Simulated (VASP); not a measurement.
# Ta3Ru (Cmmm) in VASP: notebook

Ta3Ru is run at these levels: PBEsol; tasks: single point.

All numbers are computed with VASP 6.6.1; they aren't measurements. Logs are shortened: lines on timing, memory, paths and dates and some standing lists are left out, and cuts for length are marked.

**1. The cell of the first run**

The structure is orthorhombic, space group Cmmm (No. 65). The conventional cell has a = 3.367 Å, b = 4.775 Å, c = 9.008 Å, α = 90.00°, β = 90.00°, γ = 90.00°. Ta (site symmetry mm2) has 4 Ru at 2.72 to 3.20 Å and 10 Ta at 2.91 to 3.37 Å within 3.6 Å. Ta (site symmetry mmm) has 14 Ta at 2.91 to 3.37 Å within 3.8 Å. Within 3.6 Å of Ru (site symmetry mmm) lie 8 Ta at 2.72 to 3.20 Å and 6 Ru at 2.92 to 3.37 Å.

**2. Single point, PBEsol (strain +0.030 along x and y, +0.030 along z)**

INCAR reads:

```
PREC = Accurate ; ENCUT = 520
EDIFF = 1E-6 ; ISMEAR = 0
SIGMA = 0.15 ; LREAL = F
LASPH = T ; NELM = 80
ALGO = Fast ; ISIF = 2
LWAVE = F ; LCHARG = F
GGA = PS ; NBANDS = 32
```

KPOINTS reads:

```
regular mesh
0
Gamma
  18 18 6
```

POSCAR reads:

```
Ta3Ru
1.0
    1.6836609630     -2.3875883576      0.0000000000
    1.6836609630      2.3875883576      0.0000000000
    0.0000000000      0.0000000000      9.0081454770
Ta Ru
3 1
Direct
    0.5000000000      0.5000000000      0.7635524487
    0.0000000000      0.0000000000      0.5000000000
    0.5000000000      0.5000000000      0.2364475513
    0.0000000000      0.0000000000      0.0000000000
```

Potentials or basis: VASP PAW PBE potentials, release 64 (Ta_pv, Ru_pv).

The run is started by

```console
cat potpaw_PBE.64/Ta_pv/POTCAR potpaw_PBE.64/Ru_pv/POTCAR > POTCAR
mpirun -np 1 vasp_std > vasp.out
```

OUTCAR:

```text
PREC = Accurate
   ENCUT = 520
   EDIFF = 1E-6
   ISMEAR = 0
   LREAL = F
   LASPH = T
   NELM = 80
   ISIF = 2
   GGA = PS

 ion  position               nearest neighbor table
   1  0.500  0.500  0.764-   4 2.72   4 2.72   2 2.91   2 2.91   4 3.20   4 3.20   2 3.37   2 3.37

   2  0.000  0.000  0.500-   1 2.91   3 2.91   1 2.91   3 2.91   1 3.37   3 3.37   1 3.37   3 3.37

   3  0.500  0.500  0.236-   4 2.72   4 2.72   2 2.91   2 2.91   4 3.20   4 3.20   2 3.37   2 3.37

   4  0.000  0.000  0.000-   1 2.72   3 2.72   1 2.72   3 2.72   1 3.20   3 3.20   1 3.20   3 3.20

  LATTYP: Found a base centered orthorhombic cell.
 ALAT       =     3.3673219260
 B/A-ratio  =     1.4180933157
 C/A-ratio  =     2.6751661038

  Lattice vectors:

 A1 = (   1.6836609630,  -2.3875883576,   0.0000000000)
 A2 = (   1.6836609630,   2.3875883576,   0.0000000000)
 A3 = (   0.0000000000,   0.0000000000,   9.0081454770)

Analysis of symmetry for initial positions (statically):
=====================================================================
 Subroutine PRICEL returns:
 Original cell was already a primitive cell.

 Routine SETGRP: Setting up the symmetry group for a
 base centered orthorhombic supercell.

 Subroutine GETGRP returns: Found  8 space group operations
 (whereof  8 operations were pure point group operations)
 out of a pool of  8 trial point group operations.

The static configuration has the point symmetry D_2h.

Analysis of symmetry for dynamics (positions and initial velocities):
=====================================================================
 Subroutine PRICEL returns:
 Original cell was already a primitive cell.

 Routine SETGRP: Setting up the symmetry group for a
 base centered orthorhombic supercell.

 Subroutine GETGRP returns: Found  8 space group operations
 (whereof  8 operations were pure point group operations)
 out of a pool of  8 trial point group operations.

The dynamic configuration has the point symmetry D_2h.

 Subroutine INISYM returns: Found  8 space group operations
 (whereof  8 operations are pure point group operations),
 and found     1 'primitive' translations

----------------------------------------------------------------------------------------

                                     Primitive cell
[... 80 lines left out ...]
   dimension x,y,z NGX =    24 NGY =   24 NGZ =   70
   dimension x,y,z NGXF=    48 NGYF=   48 NGZF=  140
   ions per type =               3   1
   NGX,Y,Z   is equivalent  to a cutoff of  13.66, 13.66, 12.92 a.u.
   NGXF,Y,Z  is equivalent  to a cutoff of  27.31, 27.31, 25.84 a.u.
 SYSTEM =  unknown system
   PREC   = accura    normal or accurate (medium, high low for compatibility)
   ISTART =      0    job   : 0-new  1-cont  2-samecut
   ICHARG =      2    charge: 1-file 2-atom 10-const
   ISPIN  =      1    spin polarized calculation?
   LNONCOLLINEAR =      F non collinear calculations
   LSORBIT =      F    spin-orbit coupling
   LASPH  =      T    aspherical Exc in radial PAW
   ENCUT  =  520.0 eV  38.22 Ry    6.18 a.u.   5.43  5.43 16.75*2*pi/ulx,y,z
   NELM   =     80;   NELMIN=  2; NELMDL= -5     # of ELM steps
   EDIFF  = 0.1E-05   stopping-criterion for ELM
   LREAL  =      F    real-space projection
[... 7 lines left out ...]
   TEBEG  =    0.0;   TEEND  =   0.0 temperature during run
   PSTRESS=    0.0 pullay stress
   NELECT =      47.0000    total number of electrons
   NUPDOWN=      -1.0000    fix difference up-down
   EMIN   =  10.00;   EMAX   =-10.00  energy-range for DOS
   EFERMI =   0.00;   METHOD = LEGACY
   ISMEAR =     0;   SIGMA  =   0.15  broadening in eV -4-tet -1-fermi 0-gaus
   EFERMI_NEDOS =   21; number of points for ismear=-14 and -15
   IALGO  =     68    algorithm
   IMIX   =      4    mixing-type and parameters
     AMIX     =   0.40;   BMIX     =  1.00
     AMIX_MAG =   1.60;   BMIX_MAG =  1.00
  volume/ion in A,a.u.               =      18.11       122.18
  Fermi-wavevector in a.u.,A,eV,Ry     =   1.417363  2.678427 27.332970  2.008917
  Thomas-Fermi vector in A             =   2.538601
   LORBIT       =      0    0 simple, 1 ext, 2 COOP (PROOUT), +10 PAW based schemes
   GGA     = PS    functional components
   LHFCALC =     F    Hartree Fock is set to
   AEXX    =    0.0000 exact exchange contribution
   IVDW    =     0    specifies the selected vdW correction
   LEPSILON=     F    determine dielectric tensor
   LRPA    =     F    only Hartree local field effects (RPA)
 non-spin polarized calculation
 RMM-DIIS sequential band-by-band and
 Gauss-broadening in eV      SIGMA  =   0.15
  energy-cutoff  :      520.00
  volume of cell :       72.42
 maximum number of plane-waves:      1981
 NGX is ok and might be reduce to    24
   NGX = 11   NGY = 11   NGZ = 33

 number of electron      47.0000007 magnetization

 Free energy of the ion-electron system (eV)
  ---------------------------------------------------
  ext. energy  EPLUGINS =         0.00000000
  ---------------------------------------------------
  free energy    TOTEN  =       -47.87186947 eV

  energy without entropy =      -47.82172868  energy(sigma->0) =      -47.84679908

 E-fermi :   6.2943     XC(G=0): -12.6764

 val. band max:        6.2935502524   @ k =  -0.3889   0.3333   0.1667
 cond. band min:       6.2948025101   @ k =  -0.2222   0.0556   0.1667
 fundamental gap:      0.0012522577
 Fermi energy:         6.2943173678

 k-point     1 :       0.0000    0.0000    0.0000
  band No.  band energies     occupation
      1     -36.3926      2.00000
      2     -36.2376      2.00000
      3     -36.0784      2.00000
      4     -28.0882      2.00000
      5     -27.8949      2.00000
      6     -27.5644      2.00000
[... 829 lines left out ...]
     31       9.3596      0.00000
     32       9.7409      0.00000

 [... further k-points ...]
[... 5 lines left out ...]
  --------------------------------------------------------------------------------------
  -------------------------------------------------------------------------------------
  Total       -7.6873333     -7.4602071     -8.3242219      0.0000000      0.0000000      0.0000000
  in kB     -170.0618164   -165.0372514   -184.1512832      0.0000000      0.0000000      0.0000000
  external PRESSURE =    -173.0834503 kB  Pullay stress =       0.0000000 kB

 VOLUME and BASIS-vectors are now :
 -----------------------------------------------------------------------------
  energy-cutoff  :      520.00
  volume of cell :       72.42
      direct lattice vectors                 reciprocal lattice vectors
     1.683660963 -2.387588358  0.000000000     0.296971903 -0.209416334  0.000000000
     1.683660963  2.387588358  0.000000000     0.296971903  0.209416334  0.000000000
     0.000000000  0.000000000  9.008145477     0.000000000  0.000000000  0.111010641

 POSITION                                       TOTAL-FORCE (eV/Angst)
 -----------------------------------------------------------------------------------
      1.68366      0.00000      6.87819        -0.000000      0.000000      0.203947
      0.00000      0.00000      4.50407        -0.000000      0.000000      0.000000
      1.68366      0.00000      2.12995         0.000000      0.000000     -0.203947
      0.00000      0.00000      0.00000        -0.000000     -0.000000      0.000000
 -----------------------------------------------------------------------------------
    total drift:                                0.000000     -0.000000      0.000000

  FREE ENERGIE OF THE ION-ELECTRON SYSTEM (eV)
  ---------------------------------------------------
  free  energy   TOTEN  =       -47.8718694699 eV

  energy  without entropy=      -47.8217286837  energy(sigma->0) =      -47.84679908
```

OSZICAR:

```text
N       E                     dE             d eps       ncg     rms          rms(c)
DAV:   1     0.471943764719E+03    0.47194E+03   -0.25901E+04 23304   0.151E+03
DAV:   2    -0.329670960174E+02   -0.50491E+03   -0.48833E+03 25824   0.464E+02
DAV:   3    -0.504008839306E+02   -0.17434E+02   -0.16601E+02 29232   0.816E+01
[... 11 lines left out ...]
RMM:  15    -0.478718721255E+02    0.11694E-02   -0.76592E-03 31234   0.463E-01    0.855E-02
RMM:  16    -0.478718655174E+02    0.66081E-05   -0.83006E-04 27744   0.159E-01    0.509E-02
RMM:  17    -0.478718757544E+02   -0.10237E-04   -0.20866E-04 33052   0.519E-02    0.327E-02
RMM:  18    -0.478718734576E+02    0.22968E-05   -0.28536E-05 29994   0.233E-02    0.266E-02
RMM:  19    -0.478718689363E+02    0.45213E-05   -0.12217E-05 26435   0.200E-02    0.392E-03
RMM:  20    -0.478718694699E+02   -0.53358E-06   -0.48850E-06 23382   0.104E-02
   1 F= -.47871869E+02 E0= -.47846799E+02  d E =-.501408E-01
```

stdout:

```text
POSCAR found type information on POSCAR TaRu
 POSCAR found :  2 types and       4 ions
 scaLAPACK will be used
 -----------------------------------------------------------------------------
|                                                                             |
|                                                                             |
|     You enforced a specific xc type in the INCAR file but a different       |
|     I HOPE YOU KNOW WHAT YOU ARE DOING!                                     |
|                                                                             |
 -----------------------------------------------------------------------------

 LDA part: xc-table for (Slater+PW92), standard interpolation
 POSCAR, INCAR and KPOINTS ok, starting setup
 FFT: planning ... GRIDC
 FFT: planning ... GRID_SOFT
 FFT: planning ... GRID
 WAVECAR not read
 entering main loop
```

Wall time 18 min (1 thread of Intel Xeon Platinum 8488C (Sapphire Rapids), shared host); peak memory 0.76 GiB.

What came out:

| Item | Value |
| --- | --- |
| Free energy | -47.8719 eV |
| Pressure | -17.3 GPa |
| Largest force | 0.204 eV/Å |
| Band gap on the k mesh | zero (an odd number of electrons rules out a gap without spin polarisation) |

Forces in eV/Å, atoms in the order of the input:
```
Ta   0.000  0.000  0.204
Ta   0.000  0.000  0.000
Ta   0.000  0.000 -0.204
Ru   0.000  0.000  0.000
```

Stress tensor (GPa, compression positive):
```
-17.01   0.00   0.00
  0.00 -16.50   0.00
  0.00   0.00 -18.42
```

Caveat: the cell differs from its parent crystal (strain +0.030 along x and y, +0.030 along z); the cell stands under tension; the PAW data sets were made with another functional, which shifts forces and pressure a little; spin-orbit coupling is left out, which moves the levels of the heavy elements.

**3. Single point, PBEsol (strain +0.030 along x and y, +0.000 along z)**

INCAR reads:

```
PREC = Accurate
ENCUT = 520
EDIFF = 1E-7
ISMEAR = 0
SIGMA = 0.15
LREAL = F
LASPH = T
NELM = 100
ALGO = Fast
ISIF = 2
LWAVE = F
LCHARG = T
GGA = PS
LELF = T
LVHAR = T
NBANDS = 32
```

KPOINTS reads:

```
Automatic mesh
0
Gamma
  18 18 6
```

POSCAR: that of step 2 with these lines changed.

```diff
@@ -4,3 +4,3 @@
     1.6836609630      2.3875883576      0.0000000000
-    0.0000000000      0.0000000000      9.0081454770
+    0.0000000000      0.0000000000      8.7457723078
 Ta Ru
```

Potentials or basis: VASP PAW PBE potentials, release 64 (Ta_pv, Ru_pv).

The run is started by

```console
cat potpaw_PBE.64/Ta_pv/POTCAR potpaw_PBE.64/Ru_pv/POTCAR > POTCAR
mpirun -np 1 vasp_std > vasp.out
```

Run time: 17 min. Hardware: 1 thread of Intel Xeon Platinum 8488C (Sapphire Rapids), shared host; peak memory 0.74 GiB.

Results (log left out):

| Property | Result |
| --- | --- |
| Free energy | -48.0594 eV |
| Pressure | -11.7 GPa |
| Largest force | 0.129 eV/Å |
| Band gap on the k mesh | zero (an odd number of electrons rules out a gap without spin polarisation) |

Forces in eV/Å, atoms in the order of the input:
```
Ta   0.000  0.000  0.129
Ta   0.000  0.000  0.000
Ta   0.000  0.000 -0.129
Ru   0.000  0.000  0.000
```

Stress tensor (GPa, compression positive):
```
-11.43   0.00   0.00
  0.00 -13.80   0.00
  0.00   0.00  -9.88
```

Levels at points of the mesh, in eV from the Fermi level:
| k point | band 20 | band 21 | band 22 | band 23 | band 24 | band 25 | band 26 | band 27 |
| --- | --- | --- | --- | --- | --- | --- | --- | --- |
| (0.00, 0.00, 0.00) | -1.18 | -0.88 | -0.78 | -0.49 | 0.09 | 0.49 | 1.03 | 1.70 |
| (0.50, 0.00, 0.00) | -1.47 | -1.27 | -1.06 | -0.11 | 0.15 | 1.16 | 1.24 | 2.60 |
| (0.50, 0.50, 0.00) | -2.39 | -0.12 | -0.08 | 0.53 | 0.81 | 0.93 | 1.70 | 3.50 |
| (0.00, 0.00, 0.50) | -1.31 | -0.48 | -0.40 | -0.33 | 0.22 | 0.48 | 0.81 | 1.13 |
| (0.50, 0.00, 0.50) | -1.41 | -0.70 | -0.57 | -0.14 | 0.22 | 0.26 | 0.55 | 2.85 |
| (0.50, 0.50, 0.50) | -1.24 | -0.65 | -0.59 | 0.73 | 0.93 | 2.61 | 2.82 | 2.91 |

Caveat: the cell differs from its parent crystal (strain +0.030 along x and y, +0.000 along z); the cell stands under tension; the PAW data sets were made with another functional, which shifts forces and pressure a little; spin-orbit coupling is left out, which moves the levels of the heavy elements.

(Continued in part 2 of 2.)
